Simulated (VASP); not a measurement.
# TaTi3 (Cm) in VASP: single point with PBEsol

Aim: the single point of TaTi3 with PBEsol.

Program: VASP 6.6.1. These are calculated values, not measurements. Logs are shortened: lines on timing, memory, paths and dates and some standing lists are left out, and cuts for length are marked.

## Step 1: The cell of the first run

Symmetry: Cm, No. 8, monoclinic system. The conventional cell has a = 5.778 Å, b = 5.739 Å, c = 5.079 Å, α = 90.00°, β = 123.86°, γ = 90.00°. Within 3.4 Å of Ti (site symmetry 1) lie 8 Ti at 2.56 to 3.18 Å and 4 Ta at 2.66 to 3.09 Å. Within 3.6 Å of Ti (site symmetry m) lie 4 Ta at 2.73 to 3.06 Å and 8 Ti at 2.83 to 3.03 Å. Within 3.5 Å of Ta (site symmetry m) lie 12 Ti at 2.66 to 3.09 Å.

## Step 2: Single point, PBEsol (strained and its atoms moved)

INCAR reads:

```
SYSTEM = TaTi3
ALGO     = Normal         ! electronic algorithm
EDIFF    = 1E-7           ! SCF threshold, eV
ENCUT    = 520            ! plane-wave cutoff, eV
GGA      = PS             ! functional
ISIF     = 2              ! what is computed and relaxed
ISMEAR   = 0              ! smearing method
LASPH    = .True.         ! aspherical terms in the spheres
LCHARG   = .False.        ! write CHGCAR
LREAL    = .False.        ! projectors in reciprocal space
LWAVE    = .False.        ! write WAVECAR
NBANDS   = 32             ! bands
NELM     = 100            ! most SCF steps
PREC     = Accurate       ! precision mode
SIGMA    = 0.1            ! smearing width, eV
```

KPOINTS reads:

```
k-points
0
Gamma
  10 10 12
  0 0 0
```

POSCAR reads:

```
TaTi3
1.0
   -2.0077294638      2.0506535826      4.2178664151
    2.0506535826     -2.0077294638      4.2178664151
    2.0211950739      2.0211950739     -4.1983672528
Ti Ta
3 1
Direct
    0.7118371671      0.2652351152      0.4887009605
    0.2652351152      0.7118371671      0.4887009605
    0.4868759020      0.4868759020     -0.0166035032
    0.0360518157      0.0360518157      0.0392015822
```

Potentials or basis: VASP PAW PBE potentials, release 64 (Ti_sv, Ta_pv).

Command:

```console
$ cat potpaw_PBE.64/Ti_sv/POTCAR potpaw_PBE.64/Ta_pv/POTCAR > POTCAR
$ mpirun -np 1 vasp_std > vasp.out
```

OUTCAR:

```text
SYSTEM = TaTi3
   EDIFF = 1E-7
   ENCUT = 520
   GGA = PS
   ISIF = 2
   ISMEAR = 0
   LASPH = .True.
   LREAL = .False.
   NELM = 100
   PREC = Accurate

 ion  position               nearest neighbor table
   1  0.712  0.265  0.489-   2 2.56   4 2.66   3 2.83   3 2.86   2 2.91   2 2.91   4 2.94   4 3.07
                             4 3.09
   2  0.265  0.712  0.489-   1 2.56   4 2.66   3 2.83   3 2.86   1 2.91   1 2.91   4 2.94   4 3.07
                             4 3.09
   3  0.487  0.487  0.983-   4 2.73   2 2.83   1 2.83   2 2.86   1 2.86   4 2.88   4 2.88   4 3.06

   4  0.036  0.036  0.039-   1 2.66   2 2.66   3 2.73   3 2.88   3 2.88   1 2.94   2 2.94   3 3.06
                             2 3.07   1 3.07   2 3.09   1 3.09

  Warning from LATTYP: Got some problem with cell dimensions!
  Tried to take original basis but could not verify dimensions!
  LATTYP: Found a base centered monoclinic cell.
 ALAT       =     5.7776384607
 B/A-ratio  =     0.9933851667
 C/A-ratio  =     0.8790875047
 COS(beta)  =    -0.5571904290

  Lattice vectors:

 A1 = (  -0.0134656101,  -4.0718486565,  -0.0194991623)
 A2 = (  -4.0718486565,  -0.0134656101,  -0.0194991623)
 A3 = (   2.0211950739,   2.0211950739,  -4.1983672528)

Analysis of symmetry for initial positions (statically):
=====================================================================
 Subroutine PRICEL returns:
 Original cell was already a primitive cell.

 Routine SETGRP: Setting up the symmetry group for a
 base centered monoclinic supercell.

 Subroutine GETGRP returns: Found  2 space group operations
 (whereof  2 operations were pure point group operations)
 out of a pool of  4 trial point group operations.

The static configuration has the point symmetry C_1h.

Analysis of symmetry for dynamics (positions and initial velocities):
=====================================================================
 Subroutine PRICEL returns:
 Original cell was already a primitive cell.

 Routine SETGRP: Setting up the symmetry group for a
 base centered monoclinic supercell.

 Subroutine GETGRP returns: Found  2 space group operations
 (whereof  2 operations were pure point group operations)
 out of a pool of  4 trial point group operations.

The dynamic configuration has the point symmetry C_1h.

 Subroutine INISYM returns: Found  2 space group operations
 (whereof  2 operations are pure point group operations),
 and found     1 'primitive' translations

----------------------------------------------------------------------------------------

[... 98 lines left out ...]
   EDIFFG = 0.1E-05   stopping-criterion for IOM
   NSW    =      0    number of steps for IOM
   IBRION =     -1    ionic relax: 0-MD 1-quasi-New 2-CG
   NFREE  =      0    steps in history (QN), initial steepest desc. (CG)
   ISIF   =      2    stress and relaxation
   ISYM   =      2    0-nonsym 1-usesym 2-fastsym
   POTIM  = 0.5000    time-step for ionic-motion
   TEBEG  =    0.0;   TEEND  =   0.0 temperature during run
   PSTRESS=    0.0 pullay stress
   NELECT =      47.0000    total number of electrons
   NUPDOWN=      -1.0000    fix difference up-down
   EMIN   =  10.00;   EMAX   =-10.00  energy-range for DOS
   EFERMI =   0.00;   METHOD = LEGACY
   ISMEAR =     0;   SIGMA  =   0.10  broadening in eV -4-tet -1-fermi 0-gaus
   EFERMI_NEDOS =   21; number of points for ismear=-14 and -15
   IALGO  =     38    algorithm
   IMIX   =      4    mixing-type and parameters
     AMIX     =   0.40;   BMIX     =  1.00
     AMIX_MAG =   1.60;   BMIX_MAG =  1.00
  volume/ion in A,a.u.               =      17.48       117.97
  Fermi-wavevector in a.u.,A,eV,Ry     =   1.434027  2.709918 27.979481  2.056434
  Thomas-Fermi vector in A             =   2.553481
   LORBIT       =      0    0 simple, 1 ext, 2 COOP (PROOUT), +10 PAW based schemes
   GGA     = PS    functional components
   LHFCALC =     F    Hartree Fock is set to
   AEXX    =    0.0000 exact exchange contribution
   IVDW    =     0    specifies the selected vdW correction
   LEPSILON=     F    determine dielectric tensor
   LRPA    =     F    only Hartree local field effects (RPA)
 non-spin polarized calculation
 Gauss-broadening in eV      SIGMA  =   0.10
  energy-cutoff  :      520.00
  volume of cell :       69.93
 maximum number of plane-waves:      1908
 NGX is ok and might be reduce to    40
   NGX = 19   NGY = 19   NGZ = 19

 number of electron      46.9999996 magnetization

 Free energy of the ion-electron system (eV)
  ---------------------------------------------------
  ext. energy  EPLUGINS =         0.00000000
  ---------------------------------------------------
  free energy    TOTEN  =       -36.70587371 eV

  energy without entropy =      -36.67185438  energy(sigma->0) =      -36.68886405

 E-fermi :   7.4872     XC(G=0): -11.9135

 val. band max:        7.4869758525   @ k =   0.4000   0.4000  -0.0000
 cond. band min:       7.4880626515   @ k =  -0.2000  -0.3000   0.0833
 fundamental gap:      0.0010867989
 Fermi energy:         7.4871960037

 k-point     1 :       0.0000    0.0000    0.0000
  band No.  band energies     occupation
      1     -48.9376      2.00000
      2     -48.8246      2.00000
      3     -48.7474      2.00000
      4     -26.5609      2.00000
      5     -26.4666      2.00000
      6     -26.4210      2.00000
[... 829 lines left out ...]
     31       9.4026      0.00000
     32      10.5198      0.00000

 [... further k-points ...]

------------------------ aborting loop because EDIFF is reached ----------------------------------------

  FORCE on cell =-STRESS in cart. coord.  units (eV):
  Direction    XX          YY          ZZ          XY          YZ          ZX
  --------------------------------------------------------------------------------------
  -------------------------------------------------------------------------------------
  Total       -0.4716730     -0.4716730     -0.6110482     -0.3709710     -0.0459635     -0.0459634
  in kB      -10.8069051    -10.8069051    -14.0002520     -8.4996350     -1.0531088     -1.0531077
  external PRESSURE =     -11.8713541 kB  Pullay stress =       0.0000000 kB

 VOLUME and BASIS-vectors are now :
 -----------------------------------------------------------------------------
  energy-cutoff  :      520.00
  volume of cell :       69.93
      direct lattice vectors                 reciprocal lattice vectors
    -2.007729464  2.050653583  4.217866415    -0.001372060  0.245031493  0.117303517
     2.050653583 -2.007729464  4.217866415     0.245031493 -0.001372060  0.117303517
     2.021195074  2.021195074 -4.198367253     0.244791101  0.244791101 -0.002491175

 POSITION                                       TOTAL-FORCE (eV/Angst)
 -----------------------------------------------------------------------------------
      0.10249      1.91497      2.06941        -1.007905      1.466113      0.857163
      1.91497      0.10249      2.06941         1.466113     -1.007905      0.857163
      2.00853      2.00853     -0.02150         0.564497      0.564497     -0.250097
      0.08078      0.08078      0.13954        -1.022705     -1.022705     -1.464228
 -----------------------------------------------------------------------------------
    total drift:                                0.000027      0.000027      0.000322

  FREE ENERGIE OF THE ION-ELECTRON SYSTEM (eV)
  ---------------------------------------------------
  free  energy   TOTEN  =       -36.7058737131 eV

  energy  without entropy=      -36.6718543806  energy(sigma->0) =      -36.68886405
```

OSZICAR:

```text
N       E                     dE             d eps       ncg     rms          rms(c)
DAV:   1     0.581428600507E+03    0.58143E+03   -0.23555E+04 21576   0.174E+03
DAV:   2     0.249311803908E+02   -0.55650E+03   -0.54212E+03 21896   0.535E+02
DAV:   3    -0.350472812375E+02   -0.59978E+02   -0.57113E+02 36896   0.147E+02
DAV:   4    -0.407407544994E+02   -0.56935E+01   -0.56212E+01 31896   0.407E+01
DAV:   5    -0.410349862996E+02   -0.29423E+00   -0.29412E+00 31048   0.777E+00    0.203E+01
DAV:   6    -0.381418542198E+02    0.28931E+01   -0.31075E+01 33224   0.406E+01    0.899E+00
DAV:   7    -0.368563590735E+02    0.12855E+01   -0.79095E+00 30224   0.197E+01    0.550E+00
DAV:   8    -0.367663068755E+02    0.90052E-01   -0.17799E+00 28712   0.124E+01    0.307E+00
DAV:   9    -0.367147981150E+02    0.51509E-01   -0.73941E-01 33672   0.757E+00    0.206E+00
DAV:  10    -0.367081791454E+02    0.66190E-02   -0.24763E-01 30560   0.516E+00    0.519E-01
DAV:  11    -0.367061549878E+02    0.20242E-02   -0.53880E-02 32128   0.166E+00    0.201E-01
DAV:  12    -0.367059035336E+02    0.25145E-03   -0.67999E-03 31312   0.544E-01    0.101E-01
DAV:  13    -0.367058771904E+02    0.26343E-04   -0.43532E-04 30936   0.151E-01    0.347E-02
DAV:  14    -0.367058783119E+02   -0.11215E-05   -0.47723E-05 29824   0.539E-02    0.830E-03
DAV:  15    -0.367058739052E+02    0.44067E-05   -0.67979E-06 29280   0.266E-02    0.586E-03
DAV:  16    -0.367058737579E+02    0.14735E-06   -0.14237E-06 26576   0.973E-03    0.190E-03
DAV:  17    -0.367058737131E+02    0.44804E-07   -0.14811E-07 20448   0.323E-03
   1 F= -.36705874E+02 E0= -.36688864E+02  d E =-.340193E-01
```

stdout:

```text
POSCAR found type information on POSCAR TiTa
 POSCAR found :  2 types and       4 ions
 scaLAPACK will be used
 -----------------------------------------------------------------------------
|                                                                             |
|                                                                             |
|     You enforced a specific xc type in the INCAR file but a different       |
|     I HOPE YOU KNOW WHAT YOU ARE DOING!                                     |
|                                                                             |
 -----------------------------------------------------------------------------

 LDA part: xc-table for (Slater+PW92), standard interpolation
 POSCAR, INCAR and KPOINTS ok, starting setup
 FFT: planning ... GRIDC
 FFT: planning ... GRID_SOFT
 FFT: planning ... GRID
 WAVECAR not read
 entering main loop
```

It took 17 min on 1 thread of AMD EPYC 9R45 (Zen 5), shared host; peak memory 0.7 GiB.

What came out:

```yaml
Free_energy: -36.7059 eV
Pressure: -1.2 GPa
Largest_force: 2.058 eV/Å
```

Forces in eV/Å, atoms in the order of the input:
```
Ti  -1.008  1.466  0.857
Ti   1.466 -1.008  0.857
Ti   0.564  0.564 -0.250
Ta  -1.023 -1.023 -1.464
```

Caveat: the cell differs from its parent crystal (strained and its atoms moved); the PAW data sets were made with another functional, which shifts forces and pressure a little; spin-orbit coupling is left out, which moves the levels of the heavy elements.
